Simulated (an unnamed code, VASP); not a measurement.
# ZnAg: VASP beside the unnamed code

```
Zn Ag
1.0
     3.21790    0.00000    0.00000
     0.00000    3.21790    0.00000
     0.00000    0.00000    3.21790
Zn Ag
1 1
Direct
  0.50000 0.50000 0.50000
  0.00000 0.00000 0.00000
```

Change from the starting cell: volume scaled by 1.06.

Alike in both runs: task single point; functional PBE; k mesh 10 × 10 × 10; occupations fermi-dirac, width 0.03 eV; no spin polarisation.

|  | VASP | unnamed code |
| --- | --- | --- |
| version | VASP 6.6.1 | unnamed code |
| potentials or method | VASP PAW PBE potentials, release 64 (Zn, Ag), cutoff 520 eV | all-electron LAPW, scalar-relativistic |

|  | VASP | unnamed code | unnamed code less VASP |
| --- | --- | --- | --- |
| pressure (GPa) | -2.6 | -2.7 | -0.12 |

The unnamed code ran all-electron here, so the differences hold the error of VASP's frozen core and of both bases.
